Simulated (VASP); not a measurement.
# Be2BH3O5 (Cc) in VASP: electric field gradients with r2SCAN

Aim: the electric field gradients of Be2BH3O5 with r2SCAN.

Program: VASP 6.6.1. These are calculated values, not measurements. Logs are shortened: lines on timing, memory, paths and dates and some standing lists are left out, and cuts for length are marked.

## Step 1: The cell of the first run

It takes space group Cc (No. 9, monoclinic). Conventional cell: a = 7.746 Å, b = 4.428 Å, c = 10.807 Å, α = 90.00°, β = 92.03°, γ = 90.00°. Be (site symmetry 1) has 4 O at 1.62 to 1.65 Å and 1 H at 2.18 Å within 2.2 Å. Be (site symmetry 1) has 4 O at 1.62 to 1.67 Å within 2.2 Å. B (site symmetry 1) has 3 O at 1.37 to 1.38 Å within 1.8 Å. Within 1.3 Å of H (site symmetry 1) lie 1 O at 0.98 Å. H (site symmetry 1) has 1 O at 1.03 Å within 1.4 Å. Within 1.4 Å of H (site symmetry 1) lie 1 O at 1.04 Å. Within 1.3 Å of O (site symmetry 1) lie 1 H at 0.98 Å. Within 1.8 Å of O (site symmetry 1) lie 1 B at 1.37 Å and 2 Be at 1.63 to 1.65 Å.

## Step 2: Electric field gradients, r2SCAN

POSCAR reads:

```
Be2BH3O5
1.0
    3.8728530000     -2.2138980000      0.0000000000
    3.8728530000      2.2138980000      0.0000000000
   -0.3824210000      0.0000000000     10.8000760000
Be B H O
4 2 6 10
Direct
    0.3288110000      0.3309730000      0.1948340000
    0.3309730000      0.3288110000      0.6948340000
    0.6701670000      0.6694500000      0.2987360000
    0.6694500000      0.6701670000      0.7987360000
    0.9997170000      0.0001790000      0.2489620000
    0.0001790000      0.9997170000      0.7489620000
    0.4322030000      0.4334080000      0.0101670000
    0.4334080000      0.4322030000      0.5101670000
    0.9257940000      0.5412910000      0.4921500000
    0.5433900000      0.9245950000      0.4922570000
    0.9245950000      0.5433900000      0.9922570000
    0.5412910000      0.9257940000      0.9921500000
    0.3129880000      0.3213780000      0.0446330000
    0.3213780000      0.3129880000      0.5446330000
    0.6917750000      0.9998150000      0.2488400000
    0.3119310000      0.6890240000      0.2493260000
    0.9999590000      0.3086140000      0.2492480000
    0.3086140000      0.9999590000      0.7492480000
    0.9998150000      0.6917750000      0.7488400000
    0.6890240000      0.3119310000      0.7493260000
    0.6793670000      0.6766820000      0.4533380000
    0.6766820000      0.6793670000      0.9533380000
```

INCAR.step1 reads:

```
  ALGO = Normal
  EDIFF = 1E-4
  ENCUT = 520
  GGA = PE
  ISMEAR = -1
  LASPH = True
  LCHARG = False
  LREAL = Auto
  LWAVE = True
  NBANDS = 57
  NELM = 100
  PREC = Accurate
  SIGMA = 0.02
```

INCAR.step2 reads:

```
  ALGO = Normal
  EDIFF = 1E-8
  ENCUT = 520
  ISIF = 2
  ISMEAR = -1
  ISTART = 1
  LASPH = True
  LCHARG = False
  LEFG = True
  LMIXTAU = True
  LREAL = Auto
  LWAVE = False
  METAGGA = R2SCAN
  NBANDS = 57
  NELM = 100
  PREC = Accurate
  SIGMA = 0.02
```

KPOINTS reads:

```
k-points
0
Gamma
  6 6 3
```

Potentials or basis: VASP PAW PBE potentials, release 64 (Be, B, H, O).

Command:

```console
$ cat potpaw_PBE.64/Be/POTCAR potpaw_PBE.64/B/POTCAR potpaw_PBE.64/H/POTCAR potpaw_PBE.64/O/POTCAR > POTCAR
$ cp INCAR.step1 INCAR
$ mpirun -np 1 vasp_std > vasp.out
$ cp INCAR.step2 INCAR
$ mpirun -np 1 vasp_std > vasp.out
```

OUTCAR:

```text
EDIFF = 1E-8
   ENCUT = 520
   ISIF = 2
   ISMEAR = -1
   ISTART = 1
   LASPH = True
   LREAL = Auto
   METAGGA = R2SCAN
   NELM = 100
   PREC = Accurate

 ion  position               nearest neighbor table
   1  0.329  0.331  0.195-  13 1.62  15 1.65  17 1.65  16 1.65
   2  0.331  0.329  0.695-  14 1.62  19 1.65  18 1.65  20 1.65
   3  0.670  0.669  0.299-  17 1.62  16 1.63  15 1.63  21 1.67
   4  0.669  0.670  0.799-  18 1.62  20 1.63  19 1.63  22 1.67
   5  1.000  0.000  0.249-  15 1.37  17 1.38  16 1.38
   6  0.000  1.000  0.749-  19 1.37  18 1.38  20 1.38
   7  0.432  0.433  0.010-  13 0.98
   8  0.433  0.432  0.510-  14 0.98
   9  0.926  0.541  0.492-  21 1.03
  10  0.543  0.925  0.492-  21 1.04
  11  0.925  0.543  0.992-  22 1.04
  12  0.541  0.926  0.992-  22 1.03
  13  0.313  0.321  0.045-   7 0.98   1 1.62
  14  0.321  0.313  0.545-   8 0.98   2 1.62
  15  0.692  1.000  0.249-   5 1.37   3 1.63   1 1.65
  16  0.312  0.689  0.249-   5 1.38   3 1.63   1 1.65
  17  1.000  0.309  0.249-   5 1.38   3 1.62   1 1.65
  18  0.309  1.000  0.749-   6 1.38   4 1.62   2 1.65
  19  1.000  0.692  0.749-   6 1.37   4 1.63   2 1.65
  20  0.689  0.312  0.749-   6 1.38   4 1.63   2 1.65
  21  0.679  0.677  0.453-   9 1.03  10 1.04   3 1.67
  22  0.677  0.679  0.953-  12 1.03  11 1.04   4 1.67

  LATTYP: Found a base centered monoclinic cell.
 ALAT       =     7.7457060000
 B/A-ratio  =     0.5716452445
 C/A-ratio  =     1.3952045780
 COS(beta)  =    -0.0353869255

  Lattice vectors:

 A1 = (   3.8728530000,  -2.2138980000,   0.0000000000)
 A2 = (   3.8728530000,   2.2138980000,   0.0000000000)
 A3 = (  -0.3824210000,   0.0000000000,  10.8000760000)

Analysis of symmetry for initial positions (statically):
=====================================================================
 Subroutine PRICEL returns:
 Original cell was already a primitive cell.

 Routine SETGRP: Setting up the symmetry group for a
 base centered monoclinic supercell.

 Subroutine GETGRP returns: Found  2 space group operations
[... 221 lines left out ...]
      6     -18.9041      2.00000
[... 1309 lines left out ...]
     51      11.9917      0.00000
     52      12.2895      0.00000

 [... further k-points ...]

 [bands above 52 left out]

------------------------ aborting loop because EDIFF is reached ----------------------------------------

  FORCE on cell =-STRESS in cart. coord.  units (eV):
  Direction    XX          YY          ZZ          XY          YZ          ZX
  --------------------------------------------------------------------------------------
  -------------------------------------------------------------------------------------
  Total       -4.2304169     -4.5132327     -3.1569587      0.0000000      0.0000000     -0.4048670
  in kB      -36.5972387    -39.0438722    -27.3107773      0.0000000      0.0000000     -3.5024954
  external PRESSURE =     -34.3172960 kB  Pullay stress =       0.0000000 kB

 VOLUME and BASIS-vectors are now :
 -----------------------------------------------------------------------------
  energy-cutoff  :      520.00
  volume of cell :      185.20
      direct lattice vectors                 reciprocal lattice vectors
     3.872853000 -2.213898000  0.000000000     0.129103790 -0.225845997  0.004571449
     3.872853000  2.213898000  0.000000000     0.129103790  0.225845997  0.004571449
    -0.382421000  0.000000000 10.800076000     0.000000000  0.000000000  0.092591941

 POSITION                                       TOTAL-FORCE (eV/Angst)
 -----------------------------------------------------------------------------------
      2.48074      0.00479      2.10422         0.017320     -0.008797     -0.007518
      2.28953     -0.00479      7.50426         0.017320      0.008797     -0.007518
      5.07390     -0.00159      3.22637        -0.020745     -0.013846     -0.102610
      4.88269      0.00159      8.62641        -0.020745      0.013846     -0.102610
      3.77724     -2.21288      2.68881         0.012684     -0.165048      0.016158
      3.58603      2.21288      8.08885         0.012684      0.165048      0.016158
[... 14 lines left out ...]
      5.07841     -0.00594      4.89608         0.359083     -0.036495      0.245221
      4.88720      0.00594     10.29612         0.359083      0.036495      0.245221
 -----------------------------------------------------------------------------------
    total drift:                                0.008784     -0.000000     -0.009737

  FREE ENERGIE OF THE ION-ELECTRON SYSTEM (eV)
  ---------------------------------------------------
  free  energy   TOTEN  =      -159.4984955253 eV

  energy  without entropy=     -159.4984955253  energy(sigma->0) =     -159.49849553

 Electric field gradients (V/A^2)
---------------------------------------------------------------------
 ion       V_xx      V_yy      V_zz      V_xy      V_xz      V_yz
---------------------------------------------------------------------
   1       1.769     1.669    -3.438     0.118     0.122     0.228
   2       1.769     1.669    -3.438    -0.118     0.122    -0.228
   3      -0.398     0.066     0.332     0.029    -0.406    -0.069
   4      -0.398     0.066     0.332    -0.029    -0.406     0.069
   5     -17.454   -16.926    34.379     0.201    -0.090     0.053
   6     -17.454   -16.926    34.379    -0.201    -0.090    -0.053
[... 14 lines left out ...]
  21     -68.623    91.157   -22.534    -1.771    53.115    -1.406
  22     -68.623    91.157   -22.534     1.771    53.115     1.406
---------------------------------------------------------------------

 Electric field gradients after diagonalization (V/A^2)
 (convention: |V_zz| > |V_xx| > |V_yy|)
----------------------------------------------------------------------
 ion       V_xx      V_yy      V_zz     asymmetry (V_yy - V_xx)/ V_zz
----------------------------------------------------------------------
   1       1.858     1.594    -3.451       0.076
   2       1.858     1.594    -3.451       0.076
   3       0.525     0.054    -0.579       0.814
   4       0.525     0.054    -0.579       0.814
   5     -17.522   -16.858    34.380       0.019
   6     -17.522   -16.858    34.380       0.019
[... 14 lines left out ...]
  21      91.218    12.262  -103.480       0.763
  22      91.218    12.262  -103.480       0.763
----------------------------------------------------------------------

           NMR quadrupolar parameters

 Cq : quadrupolar parameter    Cq=e*Q*V_zz/h
 eta: asymmetry parameters     (V_yy - V_xx)/ V_zz
 Q  : nuclear electric quadrupole moment in mb (millibarn)
----------------------------------------------------------------------
 ion       Cq(MHz)       eta       Q (mb)
----------------------------------------------------------------------
   1      -0.008       0.076       1.000
   2      -0.008       0.076       1.000
   3      -0.001       0.814       1.000
   4      -0.001       0.814       1.000
   5       0.083       0.019       1.000
   6       0.083       0.019       1.000
[... 14 lines left out ...]
  21      -0.250       0.763       1.000
  22      -0.250       0.763       1.000
----------------------------------------------------------------------
```

OSZICAR.step1:

```text
N       E                     dE             d eps       ncg     rms          rms(c)
DAV:   1     0.452420076368E+03    0.45242E+03   -0.41971E+04  3884   0.131E+03
DAV:   2    -0.120042507562E+03   -0.57246E+03   -0.54868E+03  4842   0.313E+02
DAV:   3    -0.155508281737E+03   -0.35466E+02   -0.35243E+02  4944   0.852E+01
DAV:   4    -0.156000631277E+03   -0.49235E+00   -0.49136E+00  4824   0.115E+01
DAV:   5    -0.156009908231E+03   -0.92770E-02   -0.92712E-02  4880   0.149E+00    0.221E+01
DAV:   6    -0.143252335078E+03    0.12758E+02   -0.43889E+01  4608   0.274E+01    0.771E+00
DAV:   7    -0.142892373690E+03    0.35996E+00   -0.12249E+00  4840   0.486E+00    0.488E+00
DAV:   8    -0.142698892805E+03    0.19348E+00   -0.59637E-01  4840   0.440E+00    0.712E-01
DAV:   9    -0.142698299655E+03    0.59315E-03   -0.66524E-02  4768   0.135E+00    0.381E-01
DAV:  10    -0.142702580159E+03   -0.42805E-02   -0.16154E-02  4496   0.559E-01    0.185E-01
DAV:  11    -0.142704576622E+03   -0.19965E-02   -0.11509E-03  4560   0.243E-01    0.882E-02
DAV:  12    -0.142705602741E+03   -0.10261E-02   -0.10978E-03  4288   0.208E-01    0.277E-02
DAV:  13    -0.142705694496E+03   -0.91755E-04   -0.24281E-04  3904   0.971E-02
   1 F= -.14270569E+03 E0= -.14270569E+03  d E =-.126336E-10
```

Run time: 23 min. Hardware: 1 thread of AMD EPYC 9R45 (Zen 5), shared host; peak memory 0.44 GiB.

What came out:

- Free energy: -159.4985 eV
- Pressure: -3.4 GPa
- Largest force: 0.436 eV/Å
- Band gap on the k mesh: 6.08 eV (least direct gap 6.13 eV)
- Largest electric field gradient by atom: Be -3.5, -0.6 (each value once); B +34.4; H +36.6, +19.4, +18.0 (each value once); O +108.5, +60.0, +57.1, +59.3, -103.5 (each value once) V/Å²

Forces on the atoms (eV/Å):
```
Be   0.017 -0.009 -0.008
Be   0.017  0.009 -0.008
Be  -0.021 -0.014 -0.103
Be  -0.021  0.014 -0.103
B    0.013 -0.165  0.016
B    0.013  0.165  0.016
H   -0.327  0.015  0.104
H   -0.327 -0.015  0.104
H   -0.160  0.324 -0.155
H   -0.152 -0.336 -0.127
H   -0.152  0.336 -0.127
H   -0.160 -0.324 -0.155
O    0.290  0.033  0.008
O    0.290 -0.033  0.008
O    0.065 -0.055 -0.013
O    0.006  0.290  0.016
O   -0.091 -0.046  0.016
O   -0.091  0.046  0.016
O    0.065  0.055 -0.013
O    0.006 -0.290  0.016
O    0.359 -0.036  0.245
O    0.359  0.036  0.245
```

Levels at points of the mesh, in eV from the valence-band top:
```tsv
k point	band 38	band 39	band 40	band 41	band 42	band 43
(0.00, 0.00, 0.00)	-0.37	-0.09	-0.04	6.08	7.55	8.78
(0.50, 0.00, 0.00)	-0.38	-0.15	-0.10	7.87	8.46	8.62
(0.50, 0.50, 0.00)	-0.40	-0.14	0.00	7.95	8.60	8.64
```

Electric field gradients, principal values (V/Å²):
```
atom    least   middle  greatest (by size)
1 Be    1.594    1.858              -3.451
2 Be    1.594    1.858              -3.451
3 Be    0.054    0.525              -0.579
4 Be    0.054    0.525              -0.579
 5 B  -16.858  -17.522              34.380
 6 B  -16.858  -17.522              34.380
 7 H  -18.055  -18.525              36.580
 8 H  -18.055  -18.525              36.580
 9 H   -8.521  -10.886              19.406
10 H   -7.714  -10.241              17.954
11 H   -7.714  -10.241              17.954
12 H   -8.521  -10.886              19.406
13 O  -51.176  -57.327             108.503
14 O  -51.176  -57.327             108.503
15 O   -9.563  -50.455              60.018
16 O   -7.105  -50.025              57.130
17 O   -7.078  -52.254              59.332
18 O   -7.078  -52.254              59.332
19 O   -9.563  -50.455              60.018
20 O   -7.105  -50.025              57.130
21 O   12.262   91.218            -103.480
22 O   12.262   91.218            -103.480
```

Caveat: the cell stands under tension; without QUAD_EFG the Cq values of the log hold for a quadrupole moment of 1 mb, not for the nuclei; the PAW data sets were made with another functional, which shifts forces and pressure a little.
